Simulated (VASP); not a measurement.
# TiRh3 (Pm-3m) in VASP: a series of runs, part 2 of 2

VASP 6.6.1.

## 4. Single point, BLYP+D3(BJ)

This run uses another cell than the first one, of 13.83 Å³/atom, 1.036 times its volume.

The input, INCAR:

```
SYSTEM = TiRh3
PREC = Accurate
ENCUT = 520
EDIFF = 1E-6
ISMEAR = -1
SIGMA = 0.15
LREAL = .False.
LASPH = .True.
NELM = 100
ALGO = Normal
ISIF = 2
LWAVE = .False.
LCHARG = .True.
GGA = B5
ALDAX = 1.0
AGGAX = 1.0
AGGAC = 1.0
ALDAC = 0.0
IVDW = 12
VDW_S6 = 1.0
VDW_S8 = 2.6996
VDW_A1 = 0.4298
VDW_A2 = 4.2359
LELF = .True.
LVHAR = .True.
NBANDS = 36
```

The input, KPOINTS:

```
regular mesh
0
Gamma
  7 7 7
  0 0 0
```

The input, POSCAR:

```
TiRh3
1.0
    3.8098909397      0.0000000000      0.0000000000
    0.0000000000      3.8098909397      0.0000000000
    0.0000000000      0.0000000000      3.8098909397
Ti Rh
1 3
Direct
    0.0000000000      0.0000000000      0.0000000000
    0.0000000000      0.5000000000      0.5000000000
    0.5000000000      0.0000000000      0.5000000000
    0.5000000000      0.5000000000      0.0000000000
```

Potentials or basis: VASP PAW PBE potentials, release 64 (Ti_sv, Rh_pv).

Launch:

```sh
$ cat potpaw_PBE.64/Ti_sv/POTCAR potpaw_PBE.64/Rh_pv/POTCAR > POTCAR
$ mpirun -np 1 vasp_std > vasp.out
```

OUTCAR:

```text
SYSTEM = TiRh3
   PREC = Accurate
   ENCUT = 520
   EDIFF = 1E-6
   ISMEAR = -1
   LREAL = .False.
   LASPH = .True.
   NELM = 100
   ISIF = 2
   GGA = B5
   IVDW = 12
 IVDW          = 12

 ion  position               nearest neighbor table
   1  0.000  0.000  0.000-   2 2.69   3 2.69   4 2.69   2 2.69   3 2.69   2 2.69   4 2.69   2 2.69
                             3 2.69   4 2.69   3 2.69   4 2.69
   2  0.000  0.500  0.500-   1 2.69   3 2.69   4 2.69   1 2.69   4 2.69   1 2.69   3 2.69   1 2.69
                             3 2.69   4 2.69   4 2.69   3 2.69
   3  0.500  0.000  0.500-   1 2.69   2 2.69   4 2.69   1 2.69   4 2.69   2 2.69   4 2.69   4 2.69
                             1 2.69   2 2.69   1 2.69   2 2.69
   4  0.500  0.500  0.000-   1 2.69   2 2.69   3 2.69   2 2.69   3 2.69   1 2.69   3 2.69   3 2.69
                             1 2.69   2 2.69   2 2.69   1 2.69

  LATTYP: Found a simple cubic cell.
 ALAT       =     3.8098909397

  Lattice vectors:

 A1 = (   3.8098909397,   0.0000000000,   0.0000000000)
 A2 = (   0.0000000000,   3.8098909397,   0.0000000000)
 A3 = (   0.0000000000,   0.0000000000,   3.8098909397)

Analysis of symmetry for initial positions (statically):
=====================================================================
 Subroutine PRICEL returns:
 Original cell was already a primitive cell.

 Routine SETGRP: Setting up the symmetry group for a
 simple cubic supercell.

 Subroutine GETGRP returns: Found 48 space group operations
 (whereof 48 operations were pure point group operations)
 out of a pool of 48 trial point group operations.

The static configuration has the point symmetry O_h .

Analysis of symmetry for dynamics (positions and initial velocities):
=====================================================================
 Subroutine PRICEL returns:
 Original cell was already a primitive cell.

[... 122 lines left out ...]
   EFERMI_NEDOS =   21; number of points for ismear=-14 and -15
   IALGO  =     38    algorithm
   IMIX   =      4    mixing-type and parameters
     AMIX     =   0.40;   BMIX     =  1.00
     AMIX_MAG =   1.60;   BMIX_MAG =  1.00
  volume/ion in A,a.u.               =      13.83        93.30
  Fermi-wavevector in a.u.,A,eV,Ry     =   1.653689  3.125020 37.207691  2.734688
  Thomas-Fermi vector in A             =   2.742085
   LORBIT       =      0    0 simple, 1 ext, 2 COOP (PROOUT), +10 PAW based schemes
   GGA     = B5    functional components
   LHFCALC =     F    Hartree Fock is set to
   AEXX    =    0.0000 exact exchange contribution
   IVDW    =    12    specifies the selected vdW correction
   LEPSILON=     F    determine dielectric tensor
   LRPA    =     F    only Hartree local field effects (RPA)
 non-spin polarized calculation
  energy-cutoff  :      520.00
  volume of cell :       55.30
 maximum number of plane-waves:      1503
   NGX = 15   NGY = 15   NGZ = 15

 number of electron      57.0000055 magnetization

 Free energy of the ion-electron system (eV)
  ---------------------------------------------------
  ext. energy  EPLUGINS =         0.00000000
  ---------------------------------------------------
  free energy    TOTEN  =       -27.66559512 eV

  energy without entropy =      -27.41068448  energy(sigma->0) =      -27.53813980

 E-fermi :  11.9943     XC(G=0): -13.0165

 val. band max:       11.9559429464   @ k =   0.4286   0.0000   0.0000
 cond. band min:      12.0006015216   @ k =   0.2857   0.0000   0.0000
 fundamental gap:      0.0446585752
 Fermi energy:        11.9942501523

 k-point     1 :       0.0000    0.0000    0.0000
  band No.  band energies     occupation
      1     -44.8972      2.00000
      2     -34.4639      2.00000
      3     -34.4639      2.00000
      4     -34.4639      2.00000
      5     -34.1619      2.00000
      6     -34.1619      2.00000
[... 769 lines left out ...]
     35      15.0826      0.00000
     36      15.0909      0.00000

------------------------ aborting loop because EDIFF is reached ----------------------------------------

 Edisp (eV)   -6.22637

 E8    (eV) :    -4.6702

  FORCE on cell =-STRESS in cart. coord.  units (eV):
  Direction    XX          YY          ZZ          XY          YZ          ZX
  --------------------------------------------------------------------------------------
  -------------------------------------------------------------------------------------
  Total       0.21831     0.21831     0.21831    -0.00000    -0.00000     0.00000
  in kB       6.32493     6.32493     6.32493    -0.00000    -0.00000     0.00000
  external pressure =        6.32 kB  Pullay stress =        0.00 kB

 VOLUME and BASIS-vectors are now :
 -----------------------------------------------------------------------------
  energy-cutoff  :      520.00
  volume of cell :       55.30
      direct lattice vectors                 reciprocal lattice vectors
     3.809890940  0.000000000  0.000000000     0.262474705  0.000000000  0.000000000
     0.000000000  3.809890940  0.000000000     0.000000000  0.262474705  0.000000000
     0.000000000  0.000000000  3.809890940     0.000000000  0.000000000  0.262474705

 POSITION                                       TOTAL-FORCE (eV/Angst)
 -----------------------------------------------------------------------------------
      0.00000      0.00000      0.00000         0.000000      0.000000      0.000000
      0.00000      1.90495      1.90495         0.000000      0.000000      0.000000
      1.90495      0.00000      1.90495         0.000000      0.000000      0.000000
      1.90495      1.90495      0.00000         0.000000      0.000000      0.000000
 -----------------------------------------------------------------------------------
    total drift:                                0.000000      0.000000      0.000000

  FREE ENERGIE OF THE ION-ELECTRON SYSTEM (eV)
  ---------------------------------------------------
  free  energy   TOTEN  =       -33.8919700806 eV

  energy  without entropy=      -33.6370594459  energy(sigma->0) =      -33.76451476
```

Run time: 48 s. Hardware: 1 thread of Intel Xeon Platinum 8259CL at 2.50GHz (Skylake/Cascade Lake), shared host; peak memory 0.18 GiB.

What came out:

- Free energy: -33.8920 eV
- Pressure: 0.6 GPa
- Band gap on the k mesh: none (metal or under the smearing width)
- Dispersion energy per atom: -1.557 eV

Caveat: the PAW data sets were made with another functional, which shifts forces and pressure a little; pairwise dispersion overbinds metals, which lowers pressure and volume.

## 5. Relaxation of cell and atoms, BLYP+D3(BJ)

This run uses another cell than the first one, of 13.96 Å³/atom, 1.046 times its volume.

The input, INCAR:

```
AGGAC    = 1.0          
AGGAX    = 1.0          
ALDAC    = 0.0          
ALDAX    = 1.0          
ALGO     = Normal         # electronic algorithm
EDIFF    = 1E-6           # SCF threshold, eV
EDIFFG   = -0.01          # ionic threshold
ENCUT    = 600            # plane-wave cutoff, eV
GGA      = B5             # functional
IBRION   = 2              # ionic algorithm
ISIF     = 3              # what is computed and relaxed
ISMEAR   = -1             # smearing method
IVDW     = 12             # dispersion correction
LASPH    = T              # aspherical terms in the spheres
LCHARG   = F              # write CHGCAR
LREAL    = F              # projectors in reciprocal space
LWAVE    = F              # write WAVECAR
NELM     = 60             # most SCF steps
NSW      = 80             # ionic steps
PREC     = Accurate       # precision mode
SIGMA    = 0.15           # smearing width, eV
VDW_A1   = 0.4298       
VDW_A2   = 4.2359       
VDW_S6   = 1.0          
VDW_S8   = 2.6996
```

The input, KPOINTS:

```
k-points
0
Gamma
  7 7 7
```

The input, POSCAR:

```
TiRh3
1.0
    3.8220000000      0.0000000000      0.0000000000
    0.0000000000      3.8220000000      0.0000000000
    0.0000000000      0.0000000000      3.8220000000
Ti Rh
1 3
Direct
    0.0000000000      0.0000000000      0.0000000000
    0.0000000000      0.5000000000      0.5000000000
    0.5000000000      0.0000000000      0.5000000000
    0.5000000000      0.5000000000      0.0000000000
```

Launch:

```sh
$ cat potpaw_PBE.64/Ti_sv/POTCAR potpaw_PBE.64/Rh_pv/POTCAR > POTCAR
$ mpirun -np 1 vasp_std > vasp.out
```

It took 2.2 min on 1 thread of Intel Xeon Platinum 8259CL at 2.50GHz (Skylake/Cascade Lake), shared host; peak memory 0.21 GiB.

Results (log left out):

```yaml
Free_energy: -33.8912 eV
Relaxed_volume: 13.86 Å³/atom
Relaxed_cell: a = 3.813 Å, b = 3.813 Å, c = 3.813 Å, α = 90.00°, β = 90.00°, γ = 90.00°
Space_group_after_relaxing_to_0.05_Å: Pm-3m (No. 221)
Energy_gained_by_relaxing: 0.6 meV/atom
Ionic_steps: 3
Pressure_after_relaxing: 0.0 GPa
Band_gap_on_the_k_mesh: none (metal or under the smearing width)
Dispersion_energy_per_atom: -1.553 eV
```

The path:
```
step  energy change (eV)  largest force (eV/Å)  pressure (GPa)  volume (Å³)
   1              0.0000                0.0000           -1.73        55.83
   2              0.0069                0.0000            3.73        54.62
   3             -0.0023                0.0000           -0.04        55.42
```

Final structure:
```
CELL_PARAMETERS angstrom
3.81271 0.00000 0.00000
0.00000 3.81271 0.00000
0.00000 0.00000 3.81271
ATOMIC_POSITIONS crystal
Ti 0.00000 0.00000 0.00000
Rh 0.00000 0.50000 0.50000
Rh 0.50000 0.00000 0.50000
Rh 0.50000 0.50000 0.00000
```

Levels at points of the mesh, in eV from the Fermi level:
```tsv
k point	band 25	band 26	band 27	band 28	band 29	band 30	band 31	band 32
(0.00, 0.00, 0.00)	-0.33	0.75	1.25	1.25	1.25	2.51	2.51	3.13
```

Caveat: the PAW data sets were made with another functional, which shifts forces and pressure a little; pairwise dispersion overbinds metals, which lowers pressure and volume.

## 6. The runs side by side

```csv
task,level,potentials or basis,cell,cutoff (eV),gap on the mesh (eV),pressure (GPa)
single point,PBEsol+D3(BJ),"VASP PAW PBE potentials, release 64 (Ti_sv, Rh_pv)","Pm-3m, 13.35 Å³/atom",520,none,0.0
single point,LDA,"VASP PAW LDA potentials, release 64 (Ti_sv, Rh_pv)","Pm-3m, 13.43 Å³/atom",520,none,0.8
single point,BLYP+D3(BJ),"VASP PAW PBE potentials, release 64 (Ti_sv, Rh_pv)","Pm-3m, 13.83 Å³/atom",520,none,0.6
relaxation of cell and atoms,BLYP+D3(BJ),"VASP PAW PBE potentials, release 64 (Ti_sv, Rh_pv)",relaxed,600,none,0.0
```

Alike in all rows: no spin polarisation; k mesh 7 × 7 × 7; smearing fermi-dirac 0.15 eV.

Caveats: the PAW data sets were made with another functional, which shifts forces and pressure a little (some runs); pairwise dispersion overbinds metals, which lowers pressure and volume (some runs).

Total energies depend on the potentials used, so only differences within one code and one set of settings carry meaning.
